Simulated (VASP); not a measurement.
# MgZn2 (P-62m) in VASP: notebook

One crystal, MgZn2, is run at these levels: PBEsol; tasks: single point.

Everything below comes from runs of VASP 6.6.1. Logs are shortened: lines on timing, memory, paths and dates and some standing lists are left out, and cuts for length are marked.

### Step 1. The crystal as given

It takes space group P-62m (No. 189, hexagonal). The conventional cell has a = 4.765 Å, b = 4.765 Å, c = 4.574 Å, α = 90.00°, β = 90.00°, γ = 120.00°. Mg (site symmetry -6) is surrounded by 9 Zn at 2.75 to 2.80 Å and 3 Mg at 2.75 Å. Zn (site symmetry m2m) has 8 Zn at 2.64 to 2.81 Å and 4 Mg at 2.80 Å as nearest neighbours. Zn (site symmetry -62m) has 6 Zn at 2.75 Å and 6 Mg at 2.75 Å as nearest neighbours.

The cell comes from a database or a generator and needn't be the stable form of this composition.

### Step 2. Single point, PBEsol

INCAR reads:

```
SYSTEM = MgZn2
  PREC = Accurate
  ENCUT = 520
  EDIFF = 1E-6
  ISMEAR = -1
  SIGMA = 0.1
  LREAL = .FALSE.
  LASPH = .TRUE.
  NELM = 100
  ALGO = Normal
  ISIF = 2
  LWAVE = .FALSE.
  LCHARG = .FALSE.
  GGA = PS
  NBANDS = 35
```

KPOINTS reads:

```
Automatic mesh
0
G
  6 6 5
  0 0 0
```

POSCAR reads:

```
MgZn2
1.0
    4.7653449502      0.0000000000      0.0000000000
   -2.3826676837      4.1269074199      0.0000000000
    0.0000000000      0.0000000000      4.5737935672
Mg Zn
2 4
Direct
    0.6666666667      0.3333333333      0.5000000000
    0.3333333333      0.6666666667      0.5000000000
    0.0000000000      0.3196200000      0.0000000000
    0.6803800000      0.6803800000      0.0000000000
    0.3196200000      0.0000000000      0.0000000000
    0.0000000000      0.0000000000      0.5000000000
```

Potentials or basis: VASP PAW PBE potentials, release 64 (Mg, Zn).

Launch:

```bash
> cat potpaw_PBE.64/Mg/POTCAR potpaw_PBE.64/Zn/POTCAR > POTCAR
> mpirun -np 1 vasp_std > vasp.out
```

OUTCAR:

```text
SYSTEM = MgZn2
   PREC = Accurate
   ENCUT = 520
   EDIFF = 1E-6
   ISMEAR = -1
   LREAL = .FALSE.
   LASPH = .TRUE.
   NELM = 100
   ISIF = 2
   GGA = PS

 ion  position               nearest neighbor table
   1  0.667  0.333  0.500-   6 2.75   2 2.75   2 2.75   6 2.75   2 2.75   6 2.75   4 2.80   4 2.80
                             3 2.80   3 2.80   5 2.80   5 2.80
   2  0.333  0.667  0.500-   6 2.75   1 2.75   1 2.75   6 2.75   1 2.75   6 2.75   5 2.80   5 2.80
                             3 2.80   3 2.80   4 2.80   4 2.80
   3  0.000  0.320  0.000-   5 2.64   4 2.64   6 2.75   6 2.75   1 2.80   1 2.80   2 2.80   2 2.80
                             4 2.81   5 2.81   5 2.81   4 2.81
   4  0.680  0.680  0.000-   3 2.64   5 2.64   6 2.75   6 2.75   1 2.80   1 2.80   2 2.80   2 2.80
                             3 2.81   5 2.81   5 2.81   3 2.81
   5  0.320  0.000  0.000-   3 2.64   4 2.64   6 2.75   6 2.75   2 2.80   2 2.80   1 2.80   1 2.80
                             3 2.81   4 2.81   4 2.81   3 2.81
   6  0.000  0.000  0.500-   3 2.75   3 2.75   5 2.75   5 2.75   4 2.75   4 2.75   1 2.75   2 2.75
                             2 2.75   1 2.75   1 2.75   2 2.75

  LATTYP: Found a hexagonal cell.
 ALAT       =     4.7653449502
 C/A-ratio  =     0.9598032493

  Lattice vectors:

 A1 = (   4.7653449502,   0.0000000000,   0.0000000000)
 A2 = (  -2.3826676837,   4.1269074199,   0.0000000000)
 A3 = (   0.0000000000,   0.0000000000,   4.5737935672)

Analysis of symmetry for initial positions (statically):
=====================================================================
 Subroutine PRICEL returns:
 Original cell was already a primitive cell.

 Routine SETGRP: Setting up the symmetry group for a
 hexagonal supercell.

 Subroutine GETGRP returns: Found 12 space group operations
 (whereof 12 operations were pure point group operations)
 out of a pool of 24 trial point group operations.

The static configuration has the point symmetry D_3h.

Analysis of symmetry for dynamics (positions and initial velocities):
=====================================================================
 Subroutine PRICEL returns:
 Original cell was already a primitive cell.

 Routine SETGRP: Setting up the symmetry group for a
 hexagonal supercell.

 Subroutine GETGRP returns: Found 12 space group operations
 (whereof 12 operations were pure point group operations)
 out of a pool of 24 trial point group operations.

The dynamic configuration has the point symmetry D_3h.

 Subroutine INISYM returns: Found 12 space group operations
 (whereof 12 operations are pure point group operations),
 and found     1 'primitive' translations

----------------------------------------------------------------------------------------

                                     Primitive cell

  volume of cell :      89.9489

  direct lattice vectors                    reciprocal lattice vectors
     4.765344950  0.000000000  0.000000000     0.209848397  0.121155854  0.000000000
    -2.382667684  4.126907420  0.000000000     0.000000000  0.242312196  0.000000000
     0.000000000  0.000000000  4.573793567     0.000000000  0.000000000  0.218636890

  length of vectors
     4.765344950  4.765340507  4.573793567     0.242311970  0.242312196  0.218636890

  position of ions in fractional coordinates (direct lattice)
     0.666666667  0.333333333  0.500000000
     0.333333333  0.666666667  0.500000000
     0.000000000  0.319620000  0.000000000
     0.680380000  0.680380000  0.000000000
     0.319620000  0.000000000  0.000000000
     0.000000000  0.000000000  0.500000000

  ion indices of the primitive-cell ions
   primitive index   ion index
                 1           1
                 2           2
                 3           3
                 4           4
                 5           5
                 6           6

----------------------------------------------------------------------------------------

 KPOINTS: Automatic mesh

Automatic generation of k-mesh.
 Grid dimensions read from file:
 generate k-points for:    6    6    5

 Generating k-lattice:

  Cartesian coordinates                     Fractional coordinates (reciprocal lattice)
     0.034974733  0.020192642  0.000000000     0.166666667  0.000000000  0.000000000
     0.000000000  0.040385366  0.000000000     0.000000000  0.166666667  0.000000000
     0.000000000  0.000000000  0.043727378     0.000000000  0.000000000  0.200000000

  Length of vectors
     0.040385328  0.040385366  0.043727378

  Shift w.r.t. Gamma in fractional coordinates (k-lattice)
     0.000000000  0.000000000  0.000000000

 Subroutine IBZKPT returns following result:
 ===========================================

 Found     21 irreducible k-points:

 Following reciprocal coordinates:
            Coordinates               Weight
  0.000000  0.000000  0.000000      1.000000
  0.166667 -0.000000  0.000000      6.000000
  0.333333  0.000000  0.000000      6.000000
  0.500000  0.000000  0.000000      3.000000
  0.166667  0.166667  0.000000      6.000000
  0.333333  0.166667  0.000000     12.000000
[... 13 lines left out ...]
  0.333333  0.166667  0.400000     24.000000
  0.333333  0.333333  0.400000      4.000000
   k-points           NKPTS =     21   k-points in BZ     NKDIM =     21   number of bands    NBANDS=     35
   number of dos      NEDOS =    301   number of ions     NIONS =      6
   total plane-waves  NPLWV =  46656
   dimension x,y,z NGX =    36 NGY =   36 NGZ =   36
   dimension x,y,z NGXF=    72 NGYF=   72 NGZF=   72
   ions per type =               2   4
   NGX,Y,Z   is equivalent  to a cutoff of  12.56, 12.56, 13.09 a.u.
   NGXF,Y,Z  is equivalent  to a cutoff of  25.12, 25.12, 26.17 a.u.
 SYSTEM =  MgZn2
   PREC   = accura    normal or accurate (medium, high low for compatibility)
   ISTART =      0    job   : 0-new  1-cont  2-samecut
   ICHARG =      2    charge: 1-file 2-atom 10-const
   ISPIN  =      1    spin polarized calculation?
   LNONCOLLINEAR =      F non collinear calculations
   LSORBIT =      F    spin-orbit coupling
   LASPH  =      T    aspherical Exc in radial PAW
   ENCUT  =  520.0 eV  38.22 Ry    6.18 a.u.   8.86  8.86  8.50*2*pi/ulx,y,z
   NELM   =    100;   NELMIN=  2; NELMDL= -5     # of ELM steps
   EDIFF  = 0.1E-05   stopping-criterion for ELM
   LREAL  =      F    real-space projection
   EDIFFG = 0.1E-04   stopping-criterion for IOM
   NSW    =      0    number of steps for IOM
   IBRION =     -1    ionic relax: 0-MD 1-quasi-New 2-CG
   NFREE  =      0    steps in history (QN), initial steepest desc. (CG)
   ISIF   =      2    stress and relaxation
   ISYM   =      2    0-nonsym 1-usesym 2-fastsym
   POTIM  = 0.5000    time-step for ionic-motion
   TEBEG  =    0.0;   TEEND  =   0.0 temperature during run
   PSTRESS=    0.0 pullay stress
   NELECT =      52.0000    total number of electrons
   NUPDOWN=      -1.0000    fix difference up-down
   EMIN   =  10.00;   EMAX   =-10.00  energy-range for DOS
   EFERMI =   0.00;   METHOD = LEGACY
   ISMEAR =    -1;   SIGMA  =   0.10  broadening in eV -4-tet -1-fermi 0-gaus
   EFERMI_NEDOS =   21; number of points for ismear=-14 and -15
   IALGO  =     38    algorithm
   IMIX   =      4    mixing-type and parameters
     AMIX     =   0.40;   BMIX     =  1.00
     AMIX_MAG =   1.60;   BMIX_MAG =  1.00
  volume/ion in A,a.u.               =      14.99       101.17
  Fermi-wavevector in a.u.,A,eV,Ry     =   1.363779  2.577169 25.305391  1.859894
  Thomas-Fermi vector in A             =   2.490152
   LORBIT       =      0    0 simple, 1 ext, 2 COOP (PROOUT), +10 PAW based schemes
   GGA     = PS    functional components
   LHFCALC =     F    Hartree Fock is set to
   AEXX    =    0.0000 exact exchange contribution
   IVDW    =     0    specifies the selected vdW correction
   LEPSILON=     F    determine dielectric tensor
   LRPA    =     F    only Hartree local field effects (RPA)
 non-spin polarized calculation
  energy-cutoff  :      520.00
  volume of cell :       89.95
 maximum number of plane-waves:      2445
 NGX is ok and might be reduce to    36
   NGX = 17   NGY = 17   NGZ = 17

 number of electron      51.9999982 magnetization

 Free energy of the ion-electron system (eV)
  ---------------------------------------------------
  ext. energy  EPLUGINS =         0.00000000
  ---------------------------------------------------
  free energy    TOTEN  =        -9.72206217 eV

  energy without entropy =       -9.68661576  energy(sigma->0) =       -9.70433896

 E-fermi :   3.8482     XC(G=0): -11.1716

 val. band max:        3.7983310422   @ k =   0.0000   0.0000   0.4000
 cond. band min:       3.8911329521   @ k =   0.5000   0.0000   0.0000
 fundamental gap:      0.0928019098
 Fermi energy:         3.8481738294

 k-point     1 :       0.0000    0.0000    0.0000
  band No.  band energies     occupation
      1      -6.3471      2.00000
      2      -4.4779      2.00000
      3      -4.1943      2.00000
      4      -4.1943      2.00000
      5      -4.1593      2.00000
      6      -4.1128      2.00000
[... 27 lines left out ...]
     34      10.2727      0.00000
     35      10.5928      0.00000

 k-point     2 :       0.1667   -0.0000    0.0000
  band No.  band energies     occupation
      1      -6.1009      2.00000
      2      -4.4440      2.00000
      3      -4.2177      2.00000
      4      -4.2159      2.00000
      5      -4.2006      2.00000
      6      -4.1334      2.00000
[... 27 lines left out ...]
     34       9.9189      0.00000
     35      10.2550      0.00000

 k-point     3 :       0.3333    0.0000    0.0000
  band No.  band energies     occupation
      1      -5.4088      2.00000
      2      -4.4666      2.00000
      3      -4.2657      2.00000
      4      -4.2587      2.00000
      5      -4.1697      2.00000
      6      -4.1258      2.00000
[... 27 lines left out ...]
     34       9.3984      0.00000
     35      10.5670      0.00000

 k-point     4 :       0.5000    0.0000    0.0000
  band No.  band energies     occupation
      1      -4.7811      2.00000
      2      -4.4645      2.00000
      3      -4.2765      2.00000
      4      -4.2392      2.00000
      5      -4.1397      2.00000
      6      -4.0999      2.00000
[... 27 lines left out ...]
     34       9.8748      0.00000
     35      10.3710      0.00000

 k-point     5 :       0.1667    0.1667    0.0000
  band No.  band energies     occupation
      1      -5.6297      2.00000
      2      -4.4349      2.00000
      3      -4.2370      2.00000
      4      -4.2319      2.00000
      5      -4.2293      2.00000
      6      -4.2065      2.00000
[... 524 lines left out ...]
 k-point    19 :       0.1667    0.1667    0.4000
  band No.  band energies     occupation
      1      -4.7811      2.00000
      2      -4.3999      2.00000
      3      -4.2745      2.00000
      4      -4.2742      2.00000
      5      -4.2183      2.00000
      6      -4.1726      2.00000
[... 27 lines left out ...]
     34      10.7501      0.00000
     35      11.3404      0.00000

 k-point    20 :       0.3333    0.1667    0.4000
  band No.  band energies     occupation
      1      -4.5198      2.00000
      2      -4.4158      2.00000
      3      -4.3576      2.00000
      4      -4.3099      2.00000
      5      -4.2544      2.00000
      6      -4.1516      2.00000
[... 27 lines left out ...]
     34      11.9329      0.00000
     35      12.1210      0.00000

 k-point    21 :       0.3333    0.3333    0.4000
  band No.  band energies     occupation
      1      -4.5198      2.00000
      2      -4.3952      2.00000
      3      -4.3894      2.00000
      4      -4.3894      2.00000
      5      -4.2271      2.00000
      6      -4.2271      2.00000
[... 27 lines left out ...]
     34      11.5394      0.00000
     35      11.5394      0.00000

------------------------ aborting loop because EDIFF is reached ----------------------------------------

  FORCE on cell =-STRESS in cart. coord.  units (eV):
  Direction    XX          YY          ZZ          XY          YZ          ZX
  --------------------------------------------------------------------------------------
  -------------------------------------------------------------------------------------
  Total        4.1215652      4.1215604      1.6135490      0.0000048      0.0000000      0.0000000
  in kB       73.4137017     73.4136175     28.7406850      0.0000852      0.0000000      0.0000000
  external PRESSURE =      58.5226681 kB  Pullay stress =       0.0000000 kB

 VOLUME and BASIS-vectors are now :
 -----------------------------------------------------------------------------
  energy-cutoff  :      520.00
  volume of cell :       89.95
      direct lattice vectors                 reciprocal lattice vectors
     4.765344950  0.000000000  0.000000000     0.209848397  0.121155854  0.000000000
    -2.382667684  4.126907420  0.000000000     0.000000000  0.242312196  0.000000000
     0.000000000  0.000000000  4.573793567     0.000000000  0.000000000  0.218636890

 POSITION                                       TOTAL-FORCE (eV/Angst)
 -----------------------------------------------------------------------------------
      2.38267      1.37564      2.28690         0.000000     -0.000000      0.000000
      0.00000      2.75127      2.28690         0.000000      0.000000      0.000000
     -0.76155      1.31904      0.00000         0.001497     -0.002592     -0.000000
      1.62113      2.80787      0.00000         0.001497      0.002592      0.000000
      1.52310      0.00000      0.00000        -0.002993      0.000000      0.000000
      0.00000      0.00000      2.28690         0.000000      0.000000      0.000000
 -----------------------------------------------------------------------------------
    total drift:                               -0.000012      0.000027      0.000000

  FREE ENERGIE OF THE ION-ELECTRON SYSTEM (eV)
  ---------------------------------------------------
  free  energy   TOTEN  =        -9.7220621701 eV

  energy  without entropy=       -9.6866157594  energy(sigma->0) =       -9.70433896
```

Run time: 48 s. Hardware: 1 thread of Intel Xeon Platinum 8488C (Sapphire Rapids), shared host; peak memory 0.22 GiB.

Results:

| Item | Value |
| --- | --- |
| Free energy | -9.7221 eV |
| Pressure | 5.9 GPa |
| Band gap on the k mesh | none (metal or under the smearing width) |

Forces in eV/Å, atoms in the order of the input:
```
Mg   0.000  0.000  0.000
Mg   0.000  0.000  0.000
Zn   0.001 -0.003  0.000
Zn   0.001  0.003  0.000
Zn  -0.003  0.000  0.000
Zn   0.000  0.000  0.000
```

Stress tensor (GPa, compression positive):
```
7.34 0.00 0.00
0.00 7.34 0.00
0.00 0.00 2.87
```

Levels at points of the mesh, in eV from the Fermi level:
```csv
k point,band 24,band 25,band 26,band 27,band 28,band 29
"(0.00, 0.00, 0.00)",-1.29,-1.29,-0.54,-0.54,-0.29,0.18
"(0.50, 0.00, 0.00)",-2.75,-0.84,0.04,0.07,0.22,3.15
```

Caveat: the PAW data sets were made with another functional, which shifts forces and pressure a little.

(Part 1 of 2 ends here.)
